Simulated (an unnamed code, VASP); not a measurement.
# RbCl in two plane-wave programs, part 2 of 2

Wanted: the spread between two codes on one cell, functional and k mesh. The cell is taken from a series of VASP runs on this material, whose earlier steps may have relaxed, scaled or displaced it; both programs get it as it stands.

VASP 6.6.1 and the unnamed code.

So far: The structure; the unnamed code: band structure, HSE06; VASP: band structure, HSE06.

### Step 3. VASP: band structure, HSE06 (continued)

Level of this step: HSE06; plane waves and PAW (Rb_sv, Cl) (VASP).

Numbers of over 12 decimals in the logs are rounded to 6 here.

OUTCAR, selected parts (step 3):

```text
ion  position               nearest neighbor table
   1  0.000  0.000  0.000-   2 3.29   2 3.29   2 3.29   2 3.29   2 3.29   2 3.29
   2  0.500  0.500  0.500-   1 3.29   1 3.29   1 3.29   1 3.29   1 3.29   1 3.29

  LATTYP: Found a face centered cubic cell.
 ALAT       =     6.5790000000

 Subroutine GETGRP returns: Found 48 space group operations
 (whereof 48 operations were pure point group operations)

The static configuration has the point symmetry O_h .

 Found      8 irreducible k-points:

   k-points           NKPTS =      8   k-points in BZ     NKDIM =     64   number of bands    NBANDS=     14

   dimension x,y,z NGX =    28 NGY =   28 NGZ =   28
   dimension x,y,z NGXF=    56 NGYF=   56 NGZF=   56

   ENCUT  =  350.0 eV  25.72 Ry    5.07 a.u.   7.10  7.10  7.10*2*pi/ulx,y,z

   NELECT =      16.0000    total number of electrons

 k-points in reciprocal lattice and weights: Automatic mesh
   0.00000000  0.00000000  0.00000000       0.016
   0.25000000  0.00000000  0.00000000       0.125
   0.50000000  0.00000000  0.00000000       0.062
   0.25000000  0.25000000  0.00000000       0.094
   0.50000000  0.25000000  0.00000000       0.375
  -0.25000000  0.25000000  0.00000000       0.188
   0.50000000  0.50000000  0.00000000       0.047
  -0.25000000  0.50000000  0.25000000       0.094

  exchange ACFDT corr.  =         0.00000000  see jH, gK, PRB 81, 115126

 average (electrostatic) potential at core
       1 -33.8191       2 -90.4367

 E-fermi :  -2.6916

 k-point     1 :       0.0000    0.0000    0.0000
  band No.  band energies     occupation
    ...
      4     -11.2444      2.00000
      5     -11.2444      2.00000
      6      -2.8745      2.00000
      7      -2.8745      2.00000
      8      -2.8745      2.00000
      9       3.4461      0.00000
     10       6.5571      0.00000
     11       6.5571      0.00000
     12       6.5571      0.00000
     13       7.6338      0.00000
    ...

 k-point     2 :       0.2500    0.0000    0.0000
  band No.  band energies     occupation
    ...
      4     -11.2483      2.00000
      5     -11.2276      2.00000
      6      -3.3601      2.00000
      7      -3.0566      2.00000
      8      -3.0566      2.00000
      9       4.7300      0.00000
     10       6.2803      0.00000
     11       7.3536      0.00000
     12       7.3536      0.00000
     13       8.5474      0.00000
    ...

 k-point     3 :       0.5000    0.0000    0.0000
  band No.  band energies     occupation
    ...
      4     -11.2521      2.00000
      5     -11.2112      2.00000
      6      -3.7632      2.00000
      7      -3.2276      2.00000
      8      -3.2276      2.00000
      9       6.1905      0.00000
     10       6.5206      0.00000
     11       8.8709      0.00000
     12       8.8709      0.00000
     13       9.9763      0.00000
    ...

  energy-cutoff  :      350.00
  volume of cell :       71.19
      direct lattice vectors                 reciprocal lattice vectors
     0.000000000  3.289500000  3.289500000    -0.151998784  0.151998784  0.151998784
     3.289500000  0.000000000  3.289500000     0.151998784 -0.151998784  0.151998784
     3.289500000  3.289500000  0.000000000     0.151998784  0.151998784 -0.151998784

 POSITION                                       TOTAL-FORCE (eV/Angst)
 -----------------------------------------------------------------------------------
      0.00000      0.00000      0.00000        -0.000000      0.000000      0.000000
      3.28950      3.28950      3.28950         0.000000     -0.000000     -0.000000
 -----------------------------------------------------------------------------------
    total drift:                                0.000000      0.000000      0.000000

  FREE ENERGIE OF THE ION-ELECTRON SYSTEM (eV)
  ---------------------------------------------------
  free  energy   TOTEN  =        -7.7553157011 eV

  energy  without entropy=       -7.7553157011  energy(sigma->0) =       -7.75531570

 total charge
# of ion       s       p       d       tot
------------------------------------------
    1        1.941   5.419   0.019   7.379
    2        1.582   3.581   0.000   5.163
--------------------------------------------------
tot          3.523   9.001   0.019  12.543

[... 3 further parts left out ...]
```

The k-mesh is coarse for exact exchange; levels may shift by about 0.1 eV on a finer one.

### Step 4. Comparison

Known differences besides the potentials themselves: exact exchange at q = 0 is treated differently, which shows on coarse meshes; VASP keeps PBE cores, the unnamed code makes them for the functional; the cutoff is 420 eV in the unnamed code and 350 eV in VASP; VASP takes a coarser grid for exact exchange (PRECFOCK = Fast). Total energies have different zeros and are not compared.

The two programs side by side:

```
                     quantity  unnamed  VASP  difference
gap over the path points (eV)   6.324  6.321      +0.003
```

Levels at points of the path, from each program's valence-band top (eV; 4 filled, then empty):

```
k (reciprocal lattice)                                   unnamed                                      VASP
     0.000 0.000 0.000       -8.38 0.00 0.00 0.00 6.32 9.43 9.43       -8.37 0.00 0.00 0.00 6.32 9.43 9.43
     0.500 0.000 0.500   -8.48 -0.33 -0.11 -0.11 7.52 9.54 11.11   -8.48 -0.34 -0.11 -0.11 7.52 9.55 11.11
     0.500 0.222 0.722   -8.36 -0.45 -0.26 -0.23 8.75 9.34 10.71   -8.36 -0.45 -0.27 -0.23 8.75 9.34 10.71
     0.403 0.347 0.750  -8.41 -0.42 -0.29 -0.23 8.33 10.02 10.58  -8.40 -0.42 -0.29 -0.23 8.33 10.02 10.58
     0.125 0.125 0.250    -8.35 -0.37 -0.16 -0.05 7.21 9.06 9.82    -8.35 -0.37 -0.16 -0.05 7.20 9.06 9.82
     0.278 0.278 0.278   -8.36 -0.56 -0.21 -0.21 7.85 9.15 10.40   -8.35 -0.56 -0.21 -0.21 7.84 9.16 10.40
     0.556 0.389 0.556   -8.38 -0.74 -0.32 -0.32 9.02 9.38 11.41   -8.37 -0.74 -0.32 -0.32 9.02 9.38 11.41
     0.583 0.250 0.667   -8.40 -0.43 -0.29 -0.23 8.38 9.92 10.59   -8.39 -0.43 -0.29 -0.23 8.38 9.92 10.60
     0.500 0.306 0.694   -8.36 -0.51 -0.26 -0.26 9.05 9.09 10.99   -8.35 -0.51 -0.27 -0.26 9.05 9.09 11.01
     0.486 0.486 0.528   -8.35 -0.88 -0.35 -0.35 9.07 9.39 11.72   -8.34 -0.88 -0.35 -0.35 9.07 9.39 11.72
```

Among the levels compared at these points, filled levels agree within 5 meV and empty ones within 21 meV.

### Step 5. Summary of results

```json
{"difference in gap over the path points (band structure, HSE06)": "0.0028 eV"}
```

In words: The difference in gap over the path points is 0.0028 eV (band structure, HSE06), within the 0.08 eV picked in this series as the mark of a large difference. 1 further run of this series is not shown here. Such differences can come from data sets, numerical settings and the points named under the comparisons, not from the functional's error against experiment.

Wall times of the underlying runs (SCF and bands, HSE06, RbCl, 2 atoms, k-mesh 4×4×4), on shared hosts:

| program | cutoff | hardware | wall time |
| --- | --- | --- | --- |
| VASP | 350 eV | 4 MPI ranks of Intel Xeon 6975P-C (Granite Rapids) | not given |
| unnamed code | 420 eV | 4 threads of Arm Neoverse N1 | 29 s |

[Lines on the potential files, build, host, timing and source positions are cut from VASP's logs without a mark.]

[Logs are printed without paths, hosts, clocks, repeated set-up lines and the standing remarks that a program may print on its own settings, such as how far it seeks lower states.]

[Hosts, paths, dates, database ids (printed as entryN), source tags and the programs' standing remarks are cut or masked in the printed files.]
